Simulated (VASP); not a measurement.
# FeSi with SCAN: from relaxation to properties, part 6 of 10

How well does SCAN reproduce what experiment finds for FeSi? The cell is relaxed first, and properties follow on it. Left out of this account: 1 further run (phonons: its modes failed a check). The start is a computed cell from the Materials Project.

VASP 6.6.1, plane waves and PAW; the level of theory is named at each step.

Still holding for the runs below: The magnetic state follows from one typed start and may not be the lowest. The k-mesh is coarse for a metal.

So far. Step 10 (Volume scan with SCAN, volume scale 1.02): The run ends at a pressure of -4.58 GPa, with forces up to 0.078 eV/Å.

### 11. Volume scan with SCAN, volume scale 1.04

Level of this step: SCAN, spin-polarised from a ferromagnetic start; plane waves and PAW (Fe, Si) (VASP).

File INCAR:

```
SYSTEM = FeSi
PREC = Accurate
ENCUT = 400
EDIFF = 1E-06
NELM = 100
ISMEAR = 0
SIGMA = 0.05
LREAL = .FALSE.
ALGO = Normal
METAGGA = SCAN
LASPH = .TRUE.
NBANDS = 39
ISPIN = 2
MAGMOM = 1.207 1.207 1.207 1.207 -0.087 -0.087 -0.087 -0.087
LMAXMIX = 4
LORBIT = 11
LWAVE = .FALSE.
LCHARG = .FALSE.
KPAR = 4
ISIF = 2
```

File POSCAR:

```
FeSi
1.0
    4.4729038671      0.0000000000      0.0000000000
    0.0000000000      4.4729038671      0.0000000000
    0.0000000000      0.0000000000      4.4729038671
Fe Si
4 4
Direct
    0.8598900321      0.6401099679      0.3598900321
    0.6401099679      0.3598900321      0.8598900321
    0.3598900321      0.8598900321      0.6401099679
    0.1401099679      0.1401099679      0.1401099679
    0.1551726265      0.3448273735      0.6551726265
    0.3448273735      0.6551726265      0.1551726265
    0.6551726265      0.1551726265      0.3448273735
    0.8448273735      0.8448273735      0.8448273735
```

File KPOINTS:

```
Automatic mesh
0
Gamma
5 5 5
0 0 0
```

PAW data sets: Fe and Si (PBE family, release 64).

The run is started by

```console
mpirun -np 4 vasp_std
```

The log of the run:

```text
[... set-up lines as in an earlier step ...]
 entering main loop
       N       E                     dE             d eps       ncg     rms          rms(c)
DAV:   1     0.254503790412E+03    0.25450E+03   -0.16600E+04  1716   0.115E+03
DAV:   2    -0.104121335891E+03   -0.35863E+03   -0.33465E+03  1716   0.307E+02
DAV:   3    -0.128707936889E+03   -0.24587E+02   -0.22896E+02  1976   0.971E+01
DAV:   4    -0.129646953564E+03   -0.93902E+00   -0.93050E+00  2300   0.180E+01
[...]
DAV:  17    -0.115405933395E+03   -0.20019E-05   -0.19995E-06  1467   0.104E-02    0.243E-03
DAV:  18    -0.115405934490E+03   -0.10949E-05   -0.46302E-07  1147   0.551E-03    0.131E-03
DAV:  19    -0.115405934318E+03    0.17153E-06   -0.92315E-08  1047   0.243E-03
   1 F= -.11540593E+03 E0= -.11540406E+03  d E =-.375377E-02  mag=     4.2560
```

The job ended after 38 s (4 MPI ranks of Intel Xeon 6975P-C (Granite Rapids), shared host; peak memory 0.84 GiB).

OUTCAR, selected parts (step 11):

```text
  Total       -4.6843788     -4.6843788     -4.6843788     -0.0000000     -0.0000000     -0.0000000
  in kB      -83.8675391    -83.8675391    -83.8675391     -0.0000000     -0.0000000     -0.0000000
  external PRESSURE =     -83.8675391 kB  Pullay stress =       0.0000000 kB

 POSITION                                       TOTAL-FORCE (eV/Angst)
 -----------------------------------------------------------------------------------
      3.84621      2.86315      1.60975         0.082263     -0.082263      0.082263
      2.86315      1.60975      3.84621        -0.082263      0.082263      0.082263
      1.60975      3.84621      2.86315         0.082263      0.082263     -0.082263
      0.62670      0.62670      0.62670        -0.082263     -0.082263     -0.082263
      0.69407      1.54238      2.93052         0.016664     -0.016664      0.016664
      1.54238      2.93052      0.69407        -0.016664      0.016664      0.016664
      2.93052      0.69407      1.54238         0.016664      0.016664     -0.016664
      3.77883      3.77883      3.77883        -0.016664     -0.016664     -0.016664
 -----------------------------------------------------------------------------------
    total drift:                               -0.000005     -0.000001     -0.000000

  FREE ENERGIE OF THE ION-ELECTRON SYSTEM (eV)
  ---------------------------------------------------
  free  energy   TOTEN  =      -115.4059343182 eV

  energy  without entropy=     -115.4021805461  energy(sigma->0) =     -115.40405743

 magnetization (x)
# of ion       s       p       d       tot
------------------------------------------
    1        0.008  -0.004   1.257   1.260
    2        0.008  -0.004   1.257   1.260
    3        0.008  -0.004   1.257   1.260
    4        0.008  -0.004   1.257   1.260
    5       -0.023  -0.073   0.000  -0.096
    6       -0.023  -0.073   0.000  -0.096
    7       -0.023  -0.073   0.000  -0.096
    8       -0.023  -0.073   0.000  -0.096
--------------------------------------------------
tot         -0.060  -0.308   5.027   4.658

[... 1 part as in an earlier step ...]

[... 2 further parts left out ...]
[key lines of the parts left out:]
E-fermi :   9.6721
```

The pressure falls from -4.58 to -8.39 GPa.

The run ends at a pressure of -8.39 GPa, with forces up to 0.14 eV/Å.

### 12. Volume scan with SCAN, volume scale 1.06

INCAR is that of step 11.

POSCAR: that of step 11 with these lines changed.

```diff
@@ -2,5 +2,5 @@
 1.0
-    4.4729038671      0.0000000000      0.0000000000
-    0.0000000000      4.4729038671      0.0000000000
-    0.0000000000      0.0000000000      4.4729038671
+    4.5013944688      0.0000000000      0.0000000000
+    0.0000000000      4.5013944688      0.0000000000
+    0.0000000000      0.0000000000      4.5013944688
 Fe Si
```

KPOINTS is that of step 11.

The run is started by

```console
mpirun -np 4 vasp_std
```

The log of the run:

```text
[... set-up lines as in an earlier step ...]
 entering main loop
       N       E                     dE             d eps       ncg     rms          rms(c)
DAV:   1     0.249656399625E+03    0.24966E+03   -0.16675E+04  1716   0.114E+03
DAV:   2    -0.105087139863E+03   -0.35474E+03   -0.33124E+03  1716   0.303E+02
DAV:   3    -0.128735815012E+03   -0.23649E+02   -0.22134E+02  1983   0.947E+01
DAV:   4    -0.129659003140E+03   -0.92319E+00   -0.91682E+00  2340   0.175E+01
[...]
DAV:  16    -0.115300917027E+03   -0.83924E-05   -0.18701E-05  1870   0.299E-02    0.629E-03
DAV:  17    -0.115300920641E+03   -0.36137E-05   -0.58789E-06  1898   0.173E-02    0.315E-03
DAV:  18    -0.115300921020E+03   -0.37986E-06   -0.14358E-06  1378   0.823E-03
   1 F= -.11530092E+03 E0= -.11529930E+03  d E =-.325147E-02  mag=     4.2717
```

The job ended after 37 s (4 MPI ranks; peak memory 0.83 GiB).

From OUTCAR (step 12):

```text
  Total       -6.8241677     -6.8241677     -6.8241677     -0.0000000      0.0000000      0.0000000
  in kB     -119.8723598   -119.8723598   -119.8723598     -0.0000000      0.0000000      0.0000000
  external PRESSURE =    -119.8723598 kB  Pullay stress =       0.0000000 kB

 POSITION                                       TOTAL-FORCE (eV/Angst)
 -----------------------------------------------------------------------------------
      3.87070      2.88139      1.62001         0.110000     -0.110000      0.110000
      2.88139      1.62001      3.87070        -0.110000      0.110000      0.110000
      1.62001      3.87070      2.88139         0.110000      0.110000     -0.110000
      0.63069      0.63069      0.63069        -0.110000     -0.110000     -0.110000
      0.69849      1.55220      2.94919         0.026141     -0.026141      0.026141
      1.55220      2.94919      0.69849        -0.026141      0.026141      0.026141
      2.94919      0.69849      1.55220         0.026141      0.026141     -0.026141
      3.80290      3.80290      3.80290        -0.026141     -0.026141     -0.026141
 -----------------------------------------------------------------------------------
    total drift:                               -0.000004     -0.000000     -0.000000

  FREE ENERGIE OF THE ION-ELECTRON SYSTEM (eV)
  ---------------------------------------------------
  free  energy   TOTEN  =      -115.3009210204 eV

  energy  without entropy=     -115.2976695537  energy(sigma->0) =     -115.29929529

 magnetization (x)
# of ion       s       p       d       tot
------------------------------------------
    1        0.008  -0.005   1.274   1.276
    2        0.008  -0.005   1.274   1.276
    3        0.008  -0.005   1.274   1.276
    4        0.008  -0.005   1.274   1.276
    5       -0.024  -0.076   0.000  -0.100
    6       -0.024  -0.076   0.000  -0.100
    7       -0.024  -0.076   0.000  -0.100
    8       -0.024  -0.076   0.000  -0.100
--------------------------------------------------
tot         -0.064  -0.325   5.094   4.705

[... 1 part as in an earlier step ...]

[... 2 further parts left out ...]
[key lines of the parts left out:]
E-fermi :   9.4536
```

The pressure falls from -8.39 to -11.99 GPa.

The run ends at a pressure of -11.99 GPa, with forces up to 0.19 eV/Å.

### 13. Fit for SCAN

This step: Birch-Murnaghan fit, SCAN; plane waves and PAW (VASP 6.6.1).

Derived from the runs above.

The fit is poor or the pressure derivative of its modulus unusual (most solids lie near 4 to 5), which can come from the mesh or from a state that changes along the scan.

This step gave:

```yaml
pressure_derivative_of_the_bulk_modulus: 10.99
r_m_s_error_of_the_fit: 6.13e-4 eV/atom
minimum_inside_the_sampled_range: yes
bulk_modulus: 251.2 GPa
equilibrium_volume_of_the_fit: 10.76 Å³/atom
```

The energy above the fitted minimum by volume:

| volume (Å³/atom) | energy above the fitted minimum (eV/atom) |
| --- | --- |
| 10.111 | 0.0400 |
| 10.326 | 0.0153 |
| 10.541 | 0.00470 |
| 10.756 | 4.1e-4 |
| 10.971 | 0.00273 |
| 11.186 | 0.0106 |
| 11.401 | 0.0236 |

The fitted volume lies +0.07 % from the relaxed one. The atoms bear forces along the scan, since they were held; freeing them would lower the modulus.

### 14. Volume scan with SCAN, volume scale 0.94 (run 2)

This step: SCAN, spin-polarised from a ferromagnetic start; plane waves and PAW (Fe, Si) (VASP 6.6.1).

INCAR is that of step 12.

POSCAR: that of step 12 with these lines changed.

```diff
@@ -2,5 +2,5 @@
 1.0
-    4.5013944688      0.0000000000      0.0000000000
-    0.0000000000      4.5013944688      0.0000000000
-    0.0000000000      0.0000000000      4.5013944688
+    4.3246842277      0.0000000000      0.0000000000
+    0.0000000000      4.3246842277      0.0000000000
+    0.0000000000      0.0000000000      4.3246842277
 Fe Si
```

KPOINTS is that of step 12.

The run is started by

```console
mpirun -np 4 vasp_std
```

The log of the run:

```text
[... set-up lines as in an earlier step ...]
 entering main loop
       N       E                     dE             d eps       ncg     rms          rms(c)
[... 25 cycles as in an earlier step ...]
   1 F= -.11517578E+03 E0= -.11516834E+03  d E =-.148772E-01  mag=     2.8246
```

Elapsed: 40 s, on 4 MPI ranks; peak memory 0.79 GiB; 2.6 min of CPU time.

Parts of OUTCAR (step 14):

```text
[... 7 parts as in an earlier step ...]

[... 1 further part left out ...]
[key lines of the parts left out:]
E-fermi :  10.7745
```

Spin moment in the PAW sphere by atom:

| atom | spin moment in the PAW sphere (μB) |
| --- | --- |
| Fe1 | 0.815 |
| Fe2 | 0.815 |
| Fe3 | 0.815 |
| Fe4 | 0.815 |
| Si5 | -0.057 |
| Si6 | -0.057 |
| Si7 | -0.057 |
| Si8 | -0.057 |

The pressure here is 14.70 GPa.

The run ends at a pressure of 14.70 GPa, with forces up to 0.20 eV/Å.

### 15. Volume scan with SCAN, volume scale 0.96 (run 2)

INCAR is that of step 14.

POSCAR: that of step 14 with these lines changed.

```diff
@@ -2,5 +2,5 @@
 1.0
-    4.3246842277      0.0000000000      0.0000000000
-    0.0000000000      4.3246842277      0.0000000000
-    0.0000000000      0.0000000000      4.3246842277
+    4.3551407539      0.0000000000      0.0000000000
+    0.0000000000      4.3551407539      0.0000000000
+    0.0000000000      0.0000000000      4.3551407539
 Fe Si
```

KPOINTS is that of step 14.

The run is started by

```console
mpirun -np 4 vasp_std
```

The log of the run:

```text
[... set-up lines as in an earlier step ...]
 entering main loop
       N       E                     dE             d eps       ncg     rms          rms(c)
[... 21 cycles as in an earlier step ...]
   1 F= -.11536824E+03 E0= -.11536599E+03  d E =-.448200E-02  mag=     4.0202
```

It took 33 s on 4 MPI ranks; peak memory 0.78 GiB.

Parts of OUTCAR (step 15):

```text
[... 7 parts as in an earlier step ...]

[... 1 further part left out ...]
[key lines of the parts left out:]
E-fermi :  10.6206
```

Spin moment in the PAW sphere by atom:

| atom | spin moment in the PAW sphere (μB) |
| --- | --- |
| Fe1 | 1.15 |
| Fe2 | 1.15 |
| Fe3 | 1.15 |
| Fe4 | 1.15 |
| Si5 | -0.08 |
| Si6 | -0.08 |
| Si7 | -0.08 |
| Si8 | -0.08 |

The pressure falls from 14.70 to 10.89 GPa.

The run ends at a pressure of 10.89 GPa, with forces up to 0.17 eV/Å.

### 16. Volume scan with SCAN, volume scale 0.98 (run 2)

INCAR is that of step 15.

POSCAR: that of step 15 with these lines changed.

```diff
@@ -2,5 +2,5 @@
 1.0
-    4.3551407539      0.0000000000      0.0000000000
-    0.0000000000      4.3551407539      0.0000000000
-    0.0000000000      0.0000000000      4.3551407539
+    4.3851771565      0.0000000000      0.0000000000
+    0.0000000000      4.3851771565      0.0000000000
+    0.0000000000      0.0000000000      4.3851771565
 Fe Si
```

KPOINTS is that of step 15.

The run is started by

```console
mpirun -np 4 vasp_std
```

The log of the run:

```text
[... set-up lines as in an earlier step ...]
 entering main loop
       N       E                     dE             d eps       ncg     rms          rms(c)
[... 19 cycles as in an earlier step ...]
   1 F= -.11545329E+03 E0= -.11545084E+03  d E =-.491486E-02  mag=     4.0965
```

Run time: 38 s. Hardware: 4 MPI ranks; peak memory 0.84 GiB.

Parts of OUTCAR (step 16):

```text
[... 7 parts as in an earlier step ...]

[... 1 further part left out ...]
[key lines of the parts left out:]
E-fermi :  10.3759
```

Spin moment in the PAW sphere by atom:

| atom | spin moment in the PAW sphere (μB) |
| --- | --- |
| Fe1 | 1.18 |
| Fe2 | 1.18 |
| Fe3 | 1.18 |
| Fe4 | 1.18 |
| Si5 | -0.08 |
| Si6 | -0.08 |
| Si7 | -0.08 |
| Si8 | -0.08 |

The pressure falls from 10.89 to 5.03 GPa.

The run ends at a pressure of 5.03 GPa, with forces up to 0.077 eV/Å.

### 17. Volume scan with SCAN, volume scale 1 (run 2)

INCAR is that of step 16.

POSCAR: that of step 16 with these lines changed.

```diff
@@ -2,5 +2,5 @@
 1.0
-    4.3851771565      0.0000000000      0.0000000000
-    0.0000000000      4.3851771565      0.0000000000
-    0.0000000000      0.0000000000      4.3851771565
+    4.4148076307      0.0000000000      0.0000000000
+    0.0000000000      4.4148076307      0.0000000000
+    0.0000000000      0.0000000000      4.4148076307
 Fe Si
```

KPOINTS is that of step 16.

The run is started by

```console
mpirun -np 4 vasp_std
```

The log of the run:

```text
[... set-up lines as in an earlier step ...]
 entering main loop
       N       E                     dE             d eps       ncg     rms          rms(c)
[... 19 cycles as in an earlier step ...]
   1 F= -.11548718E+03 E0= -.11548520E+03  d E =-.395890E-02  mag=     4.1429
```

Run time: 38 s. Hardware: 4 MPI ranks; peak memory 0.82 GiB; 2.4 min of CPU time.

From OUTCAR (step 17):

```text
[... 7 parts as in an earlier step ...]

[... 1 further part left out ...]
[key lines of the parts left out:]
E-fermi :  10.1339
```

The pressure falls from 5.03 to -0.02 GPa.

The run ends at a pressure of -0.02 GPa, with forces up to 0.0046 eV/Å.

### 18. Volume scan with SCAN, volume scale 1.02 (run 2)

INCAR is that of step 17.

POSCAR: that of step 17 with these lines changed.

```diff
@@ -2,5 +2,5 @@
 1.0
-    4.4148076307      0.0000000000      0.0000000000
-    0.0000000000      4.4148076307      0.0000000000
-    0.0000000000      0.0000000000      4.4148076307
+    4.4440456194      0.0000000000      0.0000000000
+    0.0000000000      4.4440456194      0.0000000000
+    0.0000000000      0.0000000000      4.4440456194
 Fe Si
```

KPOINTS is that of step 17.

The run is started by

```console
mpirun -np 4 vasp_std
```

The log of the run:

```text
[... set-up lines as in an earlier step ...]
 entering main loop
       N       E                     dE             d eps       ncg     rms          rms(c)
[... 17 cycles as in an earlier step ...]
   1 F= -.11546878E+03 E0= -.11546661E+03  d E =-.434994E-02  mag=     4.1643
```

Elapsed: 35 s, on 4 MPI ranks; peak memory 0.84 GiB.

Parts of OUTCAR (step 18):

```text
[... 7 parts as in an earlier step ...]

[... 1 further part left out ...]
[key lines of the parts left out:]
E-fermi :   9.8986
```

The pressure falls from -0.02 to -4.58 GPa.

The run ends at a pressure of -4.58 GPa, with forces up to 0.078 eV/Å.

### 19. Volume scan with SCAN, volume scale 1.04 (run 2)

INCAR is that of step 18.

POSCAR: that of step 18 with these lines changed.

```diff
@@ -2,5 +2,5 @@
 1.0
-    4.4440456194      0.0000000000      0.0000000000
-    0.0000000000      4.4440456194      0.0000000000
-    0.0000000000      0.0000000000      4.4440456194
+    4.4729038671      0.0000000000      0.0000000000
+    0.0000000000      4.4729038671      0.0000000000
+    0.0000000000      0.0000000000      4.4729038671
 Fe Si
```

KPOINTS is that of step 18.

The run is started by

```console
mpirun -np 4 vasp_std
```

The log of the run:

```text
[... set-up lines as in an earlier step ...]
 entering main loop
       N       E                     dE             d eps       ncg     rms          rms(c)
[... 19 cycles as in an earlier step ...]
   1 F= -.11540593E+03 E0= -.11540406E+03  d E =-.375377E-02  mag=     4.2560
```

The job ended after 38 s (4 MPI ranks; peak memory 0.83 GiB; 2.5 min of CPU time).

From OUTCAR (step 19):

```text
[... 7 parts as in an earlier step ...]

[... 1 further part left out ...]
[key lines of the parts left out:]
E-fermi :   9.6721
```

Spin moment in the PAW sphere by atom:

| atom | spin moment in the PAW sphere (μB) |
| --- | --- |
| Fe1 | 1.26 |
| Fe2 | 1.26 |
| Fe3 | 1.26 |
| Fe4 | 1.26 |
| Si5 | -0.10 |
| Si6 | -0.10 |
| Si7 | -0.10 |
| Si8 | -0.10 |

The pressure falls from -4.58 to -8.39 GPa.

The run ends at a pressure of -8.39 GPa, with forces up to 0.14 eV/Å.

### 20. Volume scan with SCAN, volume scale 1.06 (run 2)

INCAR is that of step 19.

POSCAR: that of step 19 with these lines changed.

```diff
@@ -2,5 +2,5 @@
 1.0
-    4.4729038671      0.0000000000      0.0000000000
-    0.0000000000      4.4729038671      0.0000000000
-    0.0000000000      0.0000000000      4.4729038671
+    4.5013944688      0.0000000000      0.0000000000
+    0.0000000000      4.5013944688      0.0000000000
+    0.0000000000      0.0000000000      4.5013944688
 Fe Si
```

KPOINTS is that of step 19.

The run is started by

```console
mpirun -np 4 vasp_std
```

The log of the run:

```text
[... set-up lines as in an earlier step ...]
 entering main loop
       N       E                     dE             d eps       ncg     rms          rms(c)
[... 18 cycles as in an earlier step ...]
   1 F= -.11530092E+03 E0= -.11529930E+03  d E =-.325147E-02  mag=     4.2717
```

Wall time 36 s (4 MPI ranks); peak memory 0.84 GiB; 2.4 min of CPU time.

From OUTCAR (step 20):

```text
[... 7 parts as in an earlier step ...]

[... 1 further part left out ...]
[key lines of the parts left out:]
E-fermi :   9.4536
```

The pressure falls from -8.39 to -11.99 GPa.

The run ends at a pressure of -11.99 GPa, with forces up to 0.19 eV/Å.

### 21. Comparing the runs

Times are for 4 MPI ranks of Intel Xeon 6975P-C (Granite Rapids), shared host. The runs compared:

| no. | volume scale | energy above the lowest point (meV/atom) | pressure (GPa) | time | memory (GiB) |
| --- | --- | --- | --- | --- | --- |
| 1 | 0.94 | 39.61 | 14.70 | 41 s | 0.78 |
| 2 | 0.94 | 39.61 | 14.70 | 40 s | 0.79 |
| 3 | 0.96 | 14.9 | 10.89 | 33 s | 0.77 |
| 4 | 0.96 | 14.9 | 10.89 | 33 s | 0.78 |
| 5 | 0.98 | 4.3 | 5.033 | 38 s | 0.82 |
| 6 | 0.98 | 4.3 | 5.033 | 38 s | 0.84 |
| 7 | 1 | 0 | -0.02321 | 38 s | 0.83 |
| 8 | 1 | 0 | -0.02321 | 38 s | 0.82 |
| 9 | 1.02 | 2.32 | -4.578 | 35 s | 0.84 |
| 10 | 1.02 | 2.32 | -4.578 | 35 s | 0.84 |
| 11 | 1.04 | 10.14 | -8.387 | 38 s | 0.84 |
| 12 | 1.04 | 10.14 | -8.387 | 38 s | 0.83 |
| 13 | 1.06 | 23.24 | -11.99 | 37 s | 0.83 |
| 14 | 1.06 | 23.24 | -11.99 | 36 s | 0.84 |

### 22. Fit for SCAN

This step: Birch-Murnaghan fit, SCAN; plane waves and PAW (VASP 6.6.1).

This step runs nothing: it gathers the runs above.

The fit is poor or the pressure derivative of its modulus unusual (most solids lie near 4 to 5), which can come from the mesh or from a state that changes along the scan.

The energy above the fitted minimum by volume:

| volume (Å³/atom) | energy above the fitted minimum (eV/atom) |
| --- | --- |
| 10.111 | 0.0400 |
| 10.326 | 0.0153 |
| 10.541 | 0.00470 |
| 10.756 | 4.1e-4 |
| 10.971 | 0.00273 |
| 11.186 | 0.0106 |
| 11.401 | 0.0236 |

The fitted volume lies +0.07 % from the relaxed one. The atoms bear forces along the scan, since they were held; freeing them would lower the modulus. The moment of the cell changes from 2.82 to 4.27 μB along the scan, so one smooth curve joins unlike magnetic states and the fitted constants suffer.

(Continued in part 7 of 10.)

[Lines on the potential files, build, host, timing and source positions are cut from VASP's logs without a mark.]

[Logs are printed without paths, hosts, clocks, repeated set-up lines and the standing remarks that a program may print on its own settings, such as how far it seeks lower states.]

[Hosts, paths, dates, database ids (printed as entryN), source tags and the programs' standing remarks are cut or masked in the printed files.]

[A measured line is paired with the nearest computed mode of its activity, which favours agreement.]

[In band tables of VASP the shares of atoms and orbitals are scaled to a sum of 1 inside the atoms' spheres.]
